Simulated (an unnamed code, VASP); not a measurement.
## Cross-check of Fe2B between VASP and the unnamed code

Aim: how closely do two programs agree when they are given the same cell, functional and k mesh? The cell is taken from a series of VASP runs on this material, whose earlier steps may have relaxed, scaled or displaced it; both programs get it as it stands. Other levels of theory on this material are compared in a session of their own.

Method: plane waves, with VASP 6.6.1 beside it; single point at r2SCAN, in the unnamed code.

### 1. Set-up

Symmetry: I4/mcm, No. 140, tetragonal system. Conventional cell: a = 5.099 Å, b = 5.099 Å, c = 4.240 Å, α = 90.00°, β = 90.00°, γ = 90.00°. Fe has 4 B at 2.18 Å and 3 Fe at 2.41 to 2.43 Å nearest. B has 2 B at 2.12 Å and 8 Fe at 2.18 Å nearest. Farther neighbours are not listed.

### 2. The unnamed code: single point, r2SCAN

The unnamed code runs on its default PAW (the set named soft_2) files.

A single point gives forces, pressure and levels at one fixed geometry, so differences don't come from the geometry; what else differs is listed under the comparison.

Input file input.yaml:

```yaml
crystal:
  lattice:
    - [-2.5495, 2.5495, 2.12]
    - [2.5495, -2.5495, 2.12]
    - [2.5495, 2.5495, -2.12]
  atoms:
    - { symbol: Fe, position: [0.667, 0.833, 0.5], spin: 3.0 }
    - { symbol: Fe, position: [0.833, 0.333, 0.166], spin: 3.0 }
    - { symbol: Fe, position: [0.333, 0.167, 0.5], spin: 3.0 }
    - { symbol: Fe, position: [0.167, 0.667, 0.834], spin: 3.0 }
    - { symbol: B, position: [0.25, 0.25, 0.0] }
    - { symbol: B, position: [0.75, 0.75, 0.0] }
hamiltonian:
  xc: r2scan
  pseudopotentials: { kind: paw }
magnetization:
  spin_polarized: true
kpoints:
  mp_grid: { grid: [10, 10, 10] }
scf:
  occupations: { method: methfessel_paxton, width: 0.15 }
  n_extra_bands: 13
output:
  forces: true
  stress: true
  eigenvalues: true
```

Command:

```bash
$ dft run input.yaml --threads 4 --pin off --max-ram 9216MiB --backend cpu --events-out ev --progress --plain --runs-dir out
```

Numbers of over 12 decimals in the logs are rounded to 6 here.

The log of the run:

```text
Warning: the band count 48 (scf.n_extra_bands) hosts the net moment |M| = 12.0000 μB (N_el = 70) but caps the reachable moment at 2·n_bands − N_el = 26.0000 μB, below the 50 bands that the automatic rule leaves for it — a moment growing past the seed, or the majority channel's smearing tail, pins there with fewer empty majority states than that count leaves; raise or omit scf.n_extra_bands unless the cap is intended
scf.n_extra_bands = 13 over 35 filled bands (N_el = 70.0): the run solves 48 bands
Engine: dft, aarch64-unknown-linux-gnu
Pseudopotentials: kind: paw
Pseudopotential: Fe, paw, valence charge 16, recommended cutoff 500 eV (meta_gga), Fe.paw
Pseudopotential: B, paw, valence charge 3, recommended cutoff 500 eV (meta_gga), B.paw
Functional definition: r2SCAN
  parameter k0 = 0.174
  parameter k1 = 0.065
  parameter a1 = 4.9479
  exchange = r2scan_x(k0 = k0, k1 = k1, a1 = a1)
  correlation = r2scan_c
Crystal: 6 atoms, lattice volume = 55.120 Å³
Basis set: ecut = 500 eV, 1399 PW (Γ), exchange–correlation on 128×128×128 points (64 copies of the dense FFT grid, shifted against one another)
Bands: 48, of which v1, the nominal top of the filled ones, is band 35 counted from 1 (34 counted from 0)
Symmetry: 16 space group operations
Space group: I4/mcm (ITA 140), of the structure as read, at distance tolerance 3.8e-5 Å
Magnetic group: BNS 140.541 (UNI 1201), of the structure as read, at distance tolerance 3.8e-5 Å
k-points: 102 of 1000
Non-local potential: Fe, projectors of the file, l = 0: 3, l = 1: 2, l = 2: 3, l = 3: 1
Non-local potential: B, projectors of the file, l = 0: 2, l = 1: 2, l = 2: 1
PAW form: soft (Blöchl's): semilocal exchange-correlation on the pseudo side does not see the compensation charge
PAW frozen core: Fe, regenerated for the run's functional (the file was generated under x = pbe(κ = 0.804, μ = 0.219515), c = pbe(β = 0.066725))
PAW frozen core: B, regenerated for the run's functional (the file was generated under x = pbe(κ = 0.804, μ = 0.219515), c = pbe(β = 0.066725))
PAW one-centre angular grid: Fe, 590 points (default); XC on 160 Gauss nodes
PAW one-centre angular grid: B, 302 points (default); XC on 160 Gauss nodes
Initial density: superposition of atomic densities (chi_scale 0.1, normalization cell)
Starting moments: Σ|m| = 12 μB on 4 of 6 sites
Initial wavefunctions: pseudopotential atomic-orbital guess
Functional: x = r2scan, c = r2scan; τ floored in thin density (d = 2e-4 eV/Å³)
SCF iter   1: F=—  HF=-18258.284094 eV  |F-HF|=—  |Δ(HF+E_count)|=         —  Δρ=8.50e-2 (↑6.38e-2 ↓8.50e-2)  dr2=1.02e1  dr2_τ=1.31e-1  dr2_m=2.06e-1  M=10.337 μB ∫|m|=11.185 μB  β_m=1.00  ethr=3.10e-3  ⟨swp⟩=5.3  Hψ=32416  notcnv=0  defer=2
Mixer restart at iter 1: flushing history
preconditioner: auto → Kerker (q_TF=auto, 2.839 Å⁻¹)  [metal: Δε(μ)=0.004 eV  Ē_g=8.908 eV  σ=0.150 eV  W_gap=0.01  n_scr=16 (ndim 8)  ℏωp=30.8 eV  f_vac=0.000  D(μ)=2.85/eV (n_scr^D=18)]
spin=Collinear: Kerker preconditioning applied to the charge; magnetization (m = ρ↑ − ρ↓) channel mixes plain (no charge-response kernel on spin).
SCF iter   2: F=—  HF=-18256.131140 eV  |F-HF|=—  |Δ(HF+E_count)|=    2.15e0  Δρ=3.66e-2 (↑1.82e-2 ↓3.66e-2)  dr2=1.70e0  dr2_τ=2.38e-2  dr2_m=6.78e-2  M=10.084 μB ∫|m|=11.492 μB  β_m=1.00  ethr=3.10e-3  ⟨swp⟩=3.5  Hψ=20521  notcnv=0  defer=611  κ⁻¹=1.0e0(r=1)
SCF iter   3: F=—  HF=-18256.532343 eV  |F-HF|=—  |Δ(HF+E_count)|=   4.01e-1  Δρ=1.29e-2 (↑9.13e-3 ↓1.29e-2)  dr2=1.01e-1  dr2_τ=3.85e-3  dr2_m=1.16e-2  M=9.843 μB ∫|m|=11.499 μB  β_m=1.00  ethr=2.42e-3  ⟨swp⟩=2.0  Hψ=12662  notcnv=0  defer=620  κ⁻¹=4.8e-2(r=2)
SCF iter   4: F=—  HF=-18256.964322 eV  |F-HF|=—  |Δ(HF+E_count)|=         —  Δρ=1.81e-2 (↑6.69e-3 ↓1.81e-2)  dr2=9.68e-2  dr2_τ=3.67e-3  dr2_m=4.82e-2  M=9.511 μB ∫|m|=11.140 μB  β_m=1.00  ethr=1.45e-4  ⟨swp⟩=2.9  Hψ=17753  notcnv=0  defer=635
Mixer restart at iter 4: flushing history
SCF iter   5: F=—  HF=-18257.521604 eV  |F-HF|=—  |Δ(HF+E_count)|=   5.57e-1  Δρ=9.56e-3 (↑4.74e-3 ↓9.56e-3)  dr2=5.65e-2  dr2_τ=1.49e-3  dr2_m=5.30e-3  M=9.429 μB ∫|m|=11.029 μB  β_m=1.00  ethr=1.38e-4  ⟨swp⟩=2.6  Hψ=18614  notcnv=0  defer=635  κ⁻¹=1.0e0(r=1)
SCF iter   6: F=—  HF=-18258.003181 eV  |F-HF|=—  |Δ(HF+E_count)|=   4.82e-1  Δρ=4.79e-3 (↑4.12e-3 ↓4.79e-3)  dr2=3.23e-2  dr2_τ=2.74e-4  dr2_m=9.96e-5  M=9.351 μB ∫|m|=10.918 μB  β_m=1.00  ethr=8.07e-5  ⟨swp⟩=2.7  Hψ=19258  notcnv=0  defer=639  κ⁻¹=4.9e-2(r=2)
SCF iter   7: F=—  HF=-18258.154562 eV  |F-HF|=—  |Δ(HF+E_count)|=   1.51e-1  Δρ=2.82e-3 (↑2.82e-3 ↓2.54e-3)  dr2=1.49e-2  dr2_τ=8.28e-5  dr2_m=1.24e-4  M=9.285 μB ∫|m|=10.824 μB  β_m=1.00  ethr=4.62e-5  ⟨swp⟩=3.0  Hψ=19370  notcnv=0  defer=661  κ⁻¹=1.1e-2(r=3)
SCF iter   8: F=—  HF=-18258.131402 eV  |F-HF|=—  |Δ(HF+E_count)|=   2.32e-2  Δρ=1.58e-3 (↑1.58e-3 ↓1.07e-3)  dr2=1.13e-3  dr2_τ=2.84e-5  dr2_m=1.32e-4  M=9.258 μB ∫|m|=10.799 μB  β_m=1.00  ethr=2.13e-5  ⟨swp⟩=2.0  Hψ=16688  notcnv=0  defer=654  κ⁻¹=3.7e-3(r=4)
[...]
SCF iter  10: F=—  HF=-18258.155235 eV  |F-HF|=—  |Δ(HF+E_count)|=   6.91e-4  Δρ=5.71e-4 (↑5.71e-4 ↓4.07e-4)  dr2=1.43e-4  dr2_τ=1.78e-6  dr2_m=3.45e-5  M=9.283 μB ∫|m|=10.828 μB  β_m=1.00  ethr=5.58e-7  ⟨swp⟩=2.2  Hψ=16930  notcnv=0  defer=650  κ⁻¹=2.4e-4(r=6)
SCF iter  11: F=—  HF=-18258.139710 eV  |F-HF|=—  |Δ(HF+E_count)|=         —  Δρ=4.57e-4 (↑4.57e-4 ↓2.75e-4)  dr2=4.59e-5  dr2_τ=9.58e-7  dr2_m=4.87e-5  M=9.287 μB ∫|m|=10.829 μB  β_m=1.20  ethr=2.05e-7  ⟨swp⟩=2.0  Hψ=16911  notcnv=0  defer=651
Mixer restart at iter 11: flushing history
iteration 11: the input's own smearing fills from here on; a Gaussian of 0.15 eV has filled iterations ahead of it
SCF iter  12: F=—  HF=-18258.139760 eV  |F-HF|=—  |Δ(HF+E_count)|=   5.01e-5  S|Δr|=    0.00e0  Δρ=2.22e-4 (↑1.83e-4 ↓2.22e-4)  dr2=4.61e-5  dr2_τ=2.80e-7  dr2_m=5.67e-7  M=9.288 μB ∫|m|=10.831 μB  β_m=1.20  ethr=6.56e-8  ⟨swp⟩=2.0  Hψ=13798  notcnv=0  defer=651  κ⁻¹=1.0e0(r=1)
SCF iter  13: F=—  HF=-18258.139776 eV  |F-HF|=—  |Δ(HF+E_count)|=   1.58e-5  S|Δr|=    0.00e0  Δρ=1.70e-4 (↑1.67e-4 ↓1.70e-4)  dr2=3.34e-5  dr2_τ=1.92e-7  dr2_m=1.15e-7  M=9.288 μB ∫|m|=10.831 μB  β_m=1.20  ethr=6.56e-8  ⟨swp⟩=1.0  Hψ=9140  notcnv=0  defer=651  κ⁻¹=2.4e-2(r=2)
SCF iter  14: F=—  HF=-18258.139784 eV  |F-HF|=—  |Δ(HF+E_count)|=   8.93e-6  S|Δr|=    0.00e0  Δρ=6.27e-5 (↑6.27e-5 ↓4.00e-5)  dr2=1.57e-6  dr2_τ=6.84e-8  dr2_m=3.37e-7  M=9.288 μB ∫|m|=10.833 μB  β_m=1.20  ethr=4.77e-8  ⟨swp⟩=2.0  Hψ=16294  notcnv=0  defer=651  κ⁻¹=5.5e-3(r=3)
SCF iter  15: F=—  HF=-18258.139790 eV  |F-HF|=—  |Δ(HF+E_count)|=   5.85e-6  S|Δr|=    0.00e0  Δρ=4.04e-5 (↑4.04e-5 ↓3.71e-5)  dr2=1.36e-6  dr2_τ=1.28e-8  dr2_m=1.30e-8  M=9.288 μB ∫|m|=10.832 μB  β_m=1.20  ethr=2.25e-9  ⟨swp⟩=2.0  Hψ=16303  notcnv=0  defer=651  κ⁻¹=1.4e-3(r=4)
SCF iter  16: F=—  HF=-18258.139794 eV  |F-HF|=—  |Δ(HF+E_count)|=   3.39e-6  S|Δr|=    0.00e0  Δρ=2.48e-5 (↑2.33e-5 ↓2.48e-5)  dr2=5.56e-7  dr2_τ=4.09e-9  dr2_m=8.25e-9  M=9.288 μB ∫|m|=10.832 μB  β_m=1.20  ethr=1.95e-9  ⟨swp⟩=2.0  Hψ=16294  notcnv=0  defer=651  κ⁻¹=8.3e-4(r=5)
SCF iter  17: F=—  HF=-18258.139795 eV  |F-HF|=—  |Δ(HF+E_count)|=   1.16e-6  S|Δr|=    0.00e0  Δρ=1.02e-5 (↑9.64e-6 ↓1.02e-5)  dr2=8.89e-8  dr2_τ=7.81e-10  dr2_m=3.10e-9  M=9.288 μB ∫|m|=10.832 μB  β_m=1.20  ethr=1.43e-10  ⟨swp⟩=8.9  Hψ=50595  notcnv=0  κ⁻¹=2.1e-4(r=6)
SCF iter  18: F=-18258.139795 eV  HF=-18258.139795 eV  |F-HF|=1.95e-8  |Δ(HF+E_count)|=   9.53e-8  S|Δr|=    0.00e0  Δρ=4.62e-6 (↑4.18e-6 ↓4.62e-6)  dr2=1.96e-8  dr2_τ=1.45e-10  dr2_m=8.21e-10  M=9.288 μB ∫|m|=10.832 μB  ethr=1.27e-10  ⟨swp⟩=5.4  Hψ=38804  notcnv=0
SCF 1 converged in 18 iterations: F = -18258.139795 eV  dr2 = 1.96e-8
  greatest PAW one-centre occupation: 1.004 electrons in one spin orbital (limit 2), on the Fe atom at site 2 (counted from 0), in its partial waves of l = 1
this state was not tested for a lower state beside it, because cold or Methfessel-Paxton smearing, or corrected tetrahedra, fill the levels in a way that the test cannot read (fill_not_monotonic; see scf.lower_state_search)
SCF converged after 18 iterations
Magnetization: 9.2877 μB (39.6439 up, 30.3561 down)
Absolute magnetization: 10.8332 μB (∫|ρ↑−ρ↓|, with the PAW one-centre terms)
Spin contamination: 0.3629 ħ² per cell (⟨S²⟩ above its minimum at these occupations)
Per-site moments (μB) at R_I (Å): [(2.456279, 0.897299), (2.456279, 0.897299), (2.456279, 0.897299), (2.456279, 0.897299), (-0.179294, 0.874500), (-0.179294, 0.874500)]
Free energy (F): -18258.139795 eV
Harris-Foulkes:  -18258.139795 eV  (|F-HF|=1.95e-8)
Internal energy: -18258.138688 eV  (E = F + TS)
E sigma→0 (E₀):  -18258.139518 eV
Entropy (-TS):   -0.001107 eV (-0.185 meV/atom)
Fermi energy:    18.495923 eV
--- Per-component energies (eV) ---
  E_band       = -906.228156
  E_kinetic    = 1498.925478
  E_local      = -8794.344370  (includes V_loc(G=0)·N_el)
  E_nonlocal   = 902.750723
  E_hartree    = 3736.520748
  E_xc         = -519.003488
  E_vxc        = -759.944823  (∫ρ·V_xc dr)
  E_paw        = -5668.789844  (= ΣΔE_a)
  E_vpaw       = -1279.191875  (= ΣTr[D̂ρ^β])
  E_aug_tail   = 0.001102  (compensation charges beyond the density's cutoff)
  E_vtau       = 52.527791  (kinetic-family band-sum trace: ∫τ·v_τ [+ j·A + Jᵃ·Aᵃ] dr)
  E_ewald      = -9413.004252
  E_core_change = -1.194784  (= ΣΔE_core)
  E_smearing   = -0.001107  (= −TS)
  E_closure    = 0.000000  (closes the sum)
  Σ components = -18258.139795   (vs F -18258.139795, Δ=0.00e0)
--- Forces (eV/Å), atoms counted from 1 ---
  atom   1  Fe    -0.04761410     0.04761410     0.00000000
  atom   2  Fe    -0.04761410    -0.04761410     0.00000000
  atom   3  Fe     0.04761410    -0.04761410    -0.00000000
  atom   4  Fe     0.04761410     0.04761410     0.00000000
  atom   5  B      0.00000000     0.00000000     0.00000000
  atom   6  B      0.00000000     0.00000000     0.00000000
  max |Σ_I F_I| component: 1.39e-17 eV/Å
--- Stress (GPa, compression-positive) ---
       -1.167086       0.000000       0.000000
        0.000000      -1.167086       0.000000
       -0.000000       0.000000      -1.086355
  P = ⅓ Tr σ = -1.1402 GPa (-11.402 kbar)
--- Band table (eV; the first three rows and the last of 204) ---
  k-point 0 ↑: bands = [... 31 lower, 15.7038, 15.7038, 15.9399, 16.5458, 16.5458, 16.9155, 18.0351, 19.3661, ... 9 higher]
  k-point 1 ↑: bands = [... 31 lower, 15.5786, 15.6651, 16.0507, 16.5351, 16.5889, 16.9205, 17.9835, 18.8821, ... 9 higher]
  k-point 2 ↑: bands = [... 31 lower, 15.5586, 15.5903, 16.1930, 16.5040, 16.6816, 16.9324, 17.9376, 18.0691, ... 9 higher]
  k-point 101 ↓: bands = [... 31 lower, 19.0355, 19.1687, 19.1687, 20.0044, 20.2396, 20.4182, 20.4182, 20.6364, ... 9 higher]
```

The job ended after 38 s (4 threads of Arm Neoverse V1, shared host; peak memory 0.93 GiB).

The run ends at a pressure of -1.14 GPa, with forces up to 0.067 eV/Å.

(Part 1 of 2 ends here.)

[Lines on the potential files, build, host, timing and source positions are cut from VASP's logs without a mark.]

[Logs are printed without paths, hosts, clocks, repeated set-up lines and the standing remarks that a program may print on its own settings, such as how far it seeks lower states.]

[Hosts, paths, dates, database ids (printed as entryN), source tags and the programs' standing remarks are cut or masked in the printed files.]
